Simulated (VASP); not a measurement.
# HfPbO3 (Pm-3m) in VASP: notebook

HfPbO3 is run at these levels: LDA; tasks: single point.

Everything below comes from runs of VASP 6.6.1. Logs are shortened: lines on timing, memory, paths and dates and some standing lists are left out, and cuts for length are marked.

## (1) The cell of the first run

Symmetry: Pm-3m, No. 221, cubic system. The conventional cell has a = 4.083 Å, b = 4.083 Å, c = 4.083 Å, α = 90.00°, β = 90.00°, γ = 90.00°. Hf (site symmetry m-3m) has 6 O at 2.04 Å within 2.7 Å. Pb (site symmetry m-3m) has 12 O at 2.89 Å and 8 Hf at 3.54 Å within 3.8 Å. Within 2.7 Å of O (site symmetry 4/mmm) lie 2 Hf at 2.04 Å.

## (2) Single point, LDA

File INCAR:

```
SYSTEM = HfPbO3
PREC = Accurate
ENCUT = 600
EDIFF = 1E-6
ISMEAR = 0
SIGMA = 0.01
LREAL = .False.
LASPH = .True.
NELM = 120
ALGO = Normal
ISIF = 2
LWAVE = .False.
LCHARG = .True.
GGA = CA
LELF = .True.
LVHAR = .True.
NBANDS = 29
GGA_COMPAT = .False.
```

File KPOINTS:

```
Automatic mesh
0
Gamma
  6 6 6
  0 0 0
```

File POSCAR:

```
HfPbO3
1.0
    4.0829833352      0.0000000000      0.0000000000
    0.0000000000      4.0829833352      0.0000000000
    0.0000000000      0.0000000000      4.0829833352
Hf Pb O
1 1 3
Direct
    0.5000000000      0.5000000000      0.5000000000
    0.0000000000      0.0000000000      0.0000000000
    0.0000000000      0.5000000000      0.5000000000
    0.5000000000      0.0000000000      0.5000000000
    0.5000000000      0.5000000000      0.0000000000
```

Potentials or basis: VASP PAW LDA potentials, release 64 (Hf_pv, Pb_d, O).

Started as:

```sh
> cat potpaw_LDA.64/Hf_pv/POTCAR potpaw_LDA.64/Pb_d/POTCAR potpaw_LDA.64/O/POTCAR > POTCAR
> mpirun -np 1 vasp_std > vasp.out
```

OUTCAR:

```text
SYSTEM = HfPbO3
   PREC = Accurate
   ENCUT = 600
   EDIFF = 1E-6
   ISMEAR = 0
   LREAL = .False.
   LASPH = .True.
   NELM = 120
   ISIF = 2
   GGA = CA

 ion  position               nearest neighbor table
   1  0.500  0.500  0.500-   3 2.04   4 2.04   5 2.04   5 2.04   4 2.04   3 2.04   2 3.54   2 3.54
                             2 3.54   2 3.54   2 3.54   2 3.54   2 3.54   2 3.54
   2  0.000  0.000  0.000-   3 2.89   4 2.89   5 2.89   3 2.89   4 2.89   3 2.89   5 2.89   3 2.89
                             4 2.89   5 2.89   4 2.89   5 2.89   1 3.54   1 3.54   1 3.54   1 3.54
   3  0.000  0.500  0.500-   1 2.04   1 2.04   2 2.89   2 2.89   2 2.89   2 2.89
   4  0.500  0.000  0.500-   1 2.04   1 2.04   2 2.89   2 2.89   2 2.89   2 2.89
   5  0.500  0.500  0.000-   1 2.04   1 2.04   2 2.89   2 2.89   2 2.89   2 2.89

  LATTYP: Found a simple cubic cell.
 ALAT       =     4.0829833352

  Lattice vectors:

 A1 = (   4.0829833352,   0.0000000000,   0.0000000000)
 A2 = (   0.0000000000,   4.0829833352,   0.0000000000)
 A3 = (   0.0000000000,   0.0000000000,   4.0829833352)

Analysis of symmetry for initial positions (statically):
=====================================================================
 Subroutine PRICEL returns:
 Original cell was already a primitive cell.

 Routine SETGRP: Setting up the symmetry group for a
 simple cubic supercell.

 Subroutine GETGRP returns: Found 48 space group operations
 (whereof 48 operations were pure point group operations)
 out of a pool of 48 trial point group operations.

The static configuration has the point symmetry O_h .

Analysis of symmetry for dynamics (positions and initial velocities):
=====================================================================
 Subroutine PRICEL returns:
 Original cell was already a primitive cell.

 Routine SETGRP: Setting up the symmetry group for a
 simple cubic supercell.

 Subroutine GETGRP returns: Found 48 space group operations
 (whereof 48 operations were pure point group operations)
 out of a pool of 48 trial point group operations.

The dynamic configuration has the point symmetry O_h .

 Subroutine INISYM returns: Found 48 space group operations
 (whereof 48 operations are pure point group operations),
 and found     1 'primitive' translations

----------------------------------------------------------------------------------------

                                     Primitive cell

  volume of cell :      68.0664

  direct lattice vectors                    reciprocal lattice vectors
     4.082983335  0.000000000  0.000000000     0.244918952  0.000000000  0.000000000
     0.000000000  4.082983335  0.000000000     0.000000000  0.244918952  0.000000000
     0.000000000  0.000000000  4.082983335     0.000000000  0.000000000  0.244918952

  length of vectors
     4.082983335  4.082983335  4.082983335     0.244918952  0.244918952  0.244918952

  position of ions in fractional coordinates (direct lattice)
     0.500000000  0.500000000  0.500000000
     0.000000000  0.000000000  0.000000000
     0.000000000  0.500000000  0.500000000
     0.500000000  0.000000000  0.500000000
     0.500000000  0.500000000  0.000000000

  ion indices of the primitive-cell ions
   primitive index   ion index
                 1           1
                 2           2
                 3           3
                 4           4
                 5           5

----------------------------------------------------------------------------------------

 KPOINTS: Automatic mesh

Automatic generation of k-mesh.
 Grid dimensions read from file:
 generate k-points for:    6    6    6

 Generating k-lattice:

  Cartesian coordinates                     Fractional coordinates (reciprocal lattice)
     0.040819825  0.000000000  0.000000000     0.166666667  0.000000000  0.000000000
     0.000000000  0.040819825  0.000000000     0.000000000  0.166666667  0.000000000
     0.000000000  0.000000000  0.040819825     0.000000000  0.000000000  0.166666667

  Length of vectors
     0.040819825  0.040819825  0.040819825

  Shift w.r.t. Gamma in fractional coordinates (k-lattice)
     0.000000000  0.000000000  0.000000000

 Subroutine IBZKPT returns following result:
 ===========================================

 Found     20 irreducible k-points:

 Following reciprocal coordinates:
            Coordinates               Weight
  0.000000  0.000000  0.000000      1.000000
  0.166667  0.000000  0.000000      6.000000
  0.333333  0.000000  0.000000      6.000000
  0.500000  0.000000  0.000000      3.000000
  0.166667  0.166667  0.000000     12.000000
  0.333333  0.166667  0.000000     24.000000
[... 12 lines left out ...]
  0.500000  0.500000  0.333333      6.000000
  0.500000  0.500000  0.500000      1.000000
   k-points           NKPTS =     20   k-points in BZ     NKDIM =     20   number of bands    NBANDS=     29
   number of dos      NEDOS =    301   number of ions     NIONS =      5
   total plane-waves  NPLWV =  46656
   dimension x,y,z NGX =    36 NGY =   36 NGZ =   36
   dimension x,y,z NGXF=    72 NGYF=   72 NGZF=   72
   ions per type =               1   1   3
   NGX,Y,Z   is equivalent  to a cutoff of  14.66, 14.66, 14.66 a.u.
   NGXF,Y,Z  is equivalent  to a cutoff of  29.32, 29.32, 29.32 a.u.
 SYSTEM =  HfPbO3
   PREC   = accura    normal or accurate (medium, high low for compatibility)
   ISTART =      0    job   : 0-new  1-cont  2-samecut
   ICHARG =      2    charge: 1-file 2-atom 10-const
   ISPIN  =      1    spin polarized calculation?
   LNONCOLLINEAR =      F non collinear calculations
   LSORBIT =      F    spin-orbit coupling
   LASPH  =      T    aspherical Exc in radial PAW
   ENCUT  =  600.0 eV  44.10 Ry    6.64 a.u.   8.15  8.15  8.15*2*pi/ulx,y,z
   NELM   =    120;   NELMIN=  2; NELMDL= -5     # of ELM steps
   EDIFF  = 0.1E-05   stopping-criterion for ELM
   LREAL  =      F    real-space projection
   EDIFFG = 0.1E-04   stopping-criterion for IOM
   NSW    =      0    number of steps for IOM
   IBRION =     -1    ionic relax: 0-MD 1-quasi-New 2-CG
   NFREE  =      0    steps in history (QN), initial steepest desc. (CG)
   ISIF   =      2    stress and relaxation
   ISYM   =      2    0-nonsym 1-usesym 2-fastsym
   POTIM  = 0.5000    time-step for ionic-motion
   TEBEG  =    0.0;   TEEND  =   0.0 temperature during run
   PSTRESS=    0.0 pullay stress
   NELECT =      42.0000    total number of electrons
   NUPDOWN=      -1.0000    fix difference up-down
   EMIN   =  10.00;   EMAX   =-10.00  energy-range for DOS
   EFERMI =   0.00;   METHOD = LEGACY
   ISMEAR =     0;   SIGMA  =   0.01  broadening in eV -4-tet -1-fermi 0-gaus
   EFERMI_NEDOS =   21; number of points for ismear=-14 and -15
   IALGO  =     38    algorithm
   IMIX   =      4    mixing-type and parameters
     AMIX     =   0.40;   BMIX     =  1.00
     AMIX_MAG =   1.60;   BMIX_MAG =  1.00
  volume/ion in A,a.u.               =      13.61        91.87
  Fermi-wavevector in a.u.,A,eV,Ry     =   1.393735  2.633778 26.429293  1.942498
  Thomas-Fermi vector in A             =   2.517353
   LORBIT       =      0    0 simple, 1 ext, 2 COOP (PROOUT), +10 PAW based schemes
   GGA     = CA    functional components
   LHFCALC =     F    Hartree Fock is set to
   AEXX    =    0.0000 exact exchange contribution
   IVDW    =     0    specifies the selected vdW correction
   LEPSILON=     F    determine dielectric tensor
   LRPA    =     F    only Hartree local field effects (RPA)
 non-spin polarized calculation
 Gauss-broadening in eV      SIGMA  =   0.01
  energy-cutoff  :      600.00
  volume of cell :       68.07
 maximum number of plane-waves:      2301
 NGX is ok and might be reduce to    36
   NGX = 17   NGY = 17   NGZ = 17

 number of electron      41.9999989 magnetization

 Free energy of the ion-electron system (eV)
  ---------------------------------------------------
  ext. energy  EPLUGINS =         0.00000000
  ---------------------------------------------------
  free energy    TOTEN  =       -45.14480169 eV

  energy without entropy =      -45.14480169  energy(sigma->0) =      -45.14480169

 E-fermi :   4.3130     XC(G=0): -11.7075

 val. band max:        4.2686467980   @ k =   0.5000   0.0000   0.0000
 cond. band min:       6.6454751495   @ k =   0.5000   0.0000   0.0000
 fundamental gap:      2.3768283515
 Fermi energy:         4.3129964450

 k-point     1 :       0.0000    0.0000    0.0000
  band No.  band energies     occupation
      1     -24.1461      2.00000
      2     -24.1461      2.00000
      3     -24.1461      2.00000
      4     -12.8156      2.00000
      5     -12.0571      2.00000
      6     -12.0571      2.00000
[... 21 lines left out ...]
     28      12.9717      0.00000
     29      12.9717      0.00000

 k-point     2 :       0.1667    0.0000    0.0000
  band No.  band energies     occupation
      1     -24.1912      2.00000
      2     -24.1447      2.00000
      3     -24.1447      2.00000
      4     -12.6808      2.00000
      5     -12.0110      2.00000
      6     -11.9248      2.00000
[... 21 lines left out ...]
     28      13.1309      0.00000
     29      13.9944      0.00000

 k-point     3 :       0.3333    0.0000    0.0000
  band No.  band energies     occupation
      1     -24.2790      2.00000
      2     -24.1420      2.00000
      3     -24.1420      2.00000
      4     -12.4737      2.00000
      5     -11.8975      2.00000
      6     -11.6257      2.00000
[... 21 lines left out ...]
     28      13.3208      0.00000
     29      14.9515      0.00000

 k-point     4 :       0.5000    0.0000    0.0000
  band No.  band energies     occupation
      1     -24.3218      2.00000
      2     -24.1406      2.00000
      3     -24.1406      2.00000
      4     -12.3934      2.00000
      5     -11.8195      2.00000
      6     -11.4994      2.00000
[... 469 lines left out ...]
     28      15.5599      0.00000
     29      16.4875      0.00000

 k-point    19 :       0.5000    0.5000    0.3333
  band No.  band energies     occupation
      1     -24.3093      2.00000
      2     -24.3093      2.00000
      3     -24.2656      2.00000
      4     -11.7909      2.00000
      5     -11.6011      2.00000
      6     -11.6011      2.00000
[... 21 lines left out ...]
     28      15.0783      0.00000
     29      16.1489      0.00000

 k-point    20 :       0.5000    0.5000    0.5000
  band No.  band energies     occupation
      1     -24.3078      2.00000
      2     -24.3078      2.00000
      3     -24.3078      2.00000
      4     -11.6582      2.00000
      5     -11.6582      2.00000
      6     -11.6582      2.00000
[... 21 lines left out ...]
     28      14.9878      0.00000
     29      14.9878      0.00000

------------------------ aborting loop because EDIFF is reached ----------------------------------------

  FORCE on cell =-STRESS in cart. coord.  units (eV):
  Direction    XX          YY          ZZ          XY          YZ          ZX
  --------------------------------------------------------------------------------------
  -------------------------------------------------------------------------------------
  Total       -0.5220920     -0.5220920     -0.5220920     -0.0000000     -0.0000000     -0.0000000
  in kB      -12.2892347    -12.2892347    -12.2892347     -0.0000000     -0.0000000     -0.0000000
  external PRESSURE =     -12.2892347 kB  Pullay stress =       0.0000000 kB

 VOLUME and BASIS-vectors are now :
 -----------------------------------------------------------------------------
  energy-cutoff  :      600.00
  volume of cell :       68.07
      direct lattice vectors                 reciprocal lattice vectors
     4.082983335  0.000000000  0.000000000     0.244918952  0.000000000  0.000000000
     0.000000000  4.082983335  0.000000000     0.000000000  0.244918952  0.000000000
     0.000000000  0.000000000  4.082983335     0.000000000  0.000000000  0.244918952

 POSITION                                       TOTAL-FORCE (eV/Angst)
 -----------------------------------------------------------------------------------
      2.04149      2.04149      2.04149         0.000000      0.000000      0.000000
      0.00000      0.00000      0.00000         0.000000      0.000000      0.000000
      0.00000      2.04149      2.04149         0.000000      0.000000      0.000000
      2.04149      0.00000      2.04149         0.000000      0.000000      0.000000
      2.04149      2.04149      0.00000         0.000000      0.000000      0.000000
 -----------------------------------------------------------------------------------
    total drift:                                0.000000      0.000000      0.000000

  FREE ENERGIE OF THE ION-ELECTRON SYSTEM (eV)
  ---------------------------------------------------
  free  energy   TOTEN  =       -45.1448016851 eV

  energy  without entropy=      -45.1448016851  energy(sigma->0) =      -45.14480169
```

It used 50 s of CPU time on 1 thread of Intel Xeon 8481C, on a shared host.

Results:

| Quantity | Value |
| --- | --- |
| Free energy | -45.1448 eV |
| Pressure | -1.2 GPa |
| Band gap on the k mesh | 2.38 eV |

Caveat: spin-orbit coupling is left out, which moves the levels of the heavy elements. A k mesh can miss the band edges.

## (3) Single point, LDA

This run uses another cell than the first one, of 14.35 Å³/atom.

File INCAR:

```
SYSTEM = HfPbO3
  PREC = Accurate
  ENCUT = 600
  EDIFF = 1E-6
  ISMEAR = 0
  SIGMA = 0.01
  LREAL = .FALSE.
  LASPH = .TRUE.
  NELM = 120
  ALGO = Normal
  ISIF = 2
  LWAVE = .FALSE.
  LCHARG = .FALSE.
  NBANDS = 29
  GGA_COMPAT = .FALSE.
```

File KPOINTS:

```
Automatic mesh
0
G
  6 6 6
  0 0 0
```

POSCAR: that of step 2 with these lines changed.

```diff
@@ -2,5 +2,5 @@
 1.0
-    4.0829833352      0.0000000000      0.0000000000
-    0.0000000000      4.0829833352      0.0000000000
-    0.0000000000      0.0000000000      4.0829833352
+    4.1554810000      0.0000000000      0.0000000000
+    0.0000000000      4.1554810000      0.0000000000
+    0.0000000000      0.0000000000      4.1554810000
 Hf Pb O
```

Potentials or basis: VASP PAW LDA potentials, release 64 (Hf_pv, Pb_d, O).

Started as:

```sh
> cat potpaw_LDA.64/Hf_pv/POTCAR potpaw_LDA.64/Pb_d/POTCAR potpaw_LDA.64/O/POTCAR > POTCAR
> mpirun -np 1 vasp_std > vasp.out
```

It took 37 s on 1 thread of Intel Xeon 8481C, shared host; peak memory 0.2 GiB.

The run converged. Its results:

| Quantity | Value |
| --- | --- |
| Free energy | -45.0166 eV |
| Pressure | -10.1 GPa |
| Band gap on the k mesh | 2.30 eV (least direct gap 2.36 eV) |

Levels at points of the mesh, in eV from the valence-band top:
```csv
k point,band 18,band 19,band 20,band 21,band 22,band 23,band 24,band 25
"(0.00, 0.00, 0.00)",-1.00,-0.49,-0.49,-0.49,4.02,4.02,4.02,6.35
"(0.50, 0.00, 0.00)",-1.24,-0.51,-0.51,-0.06,2.30,4.08,5.09,5.09
"(0.50, 0.50, 0.00)",-2.07,-1.60,-1.04,0.00,4.23,4.37,4.37,6.34
"(0.50, 0.50, 0.50)",-3.86,-0.03,-0.03,-0.03,5.62,5.62,5.62,7.81
```

Caveat: the cell stands under tension; spin-orbit coupling is left out, which moves the levels of the heavy elements. A k mesh can miss the band edges.
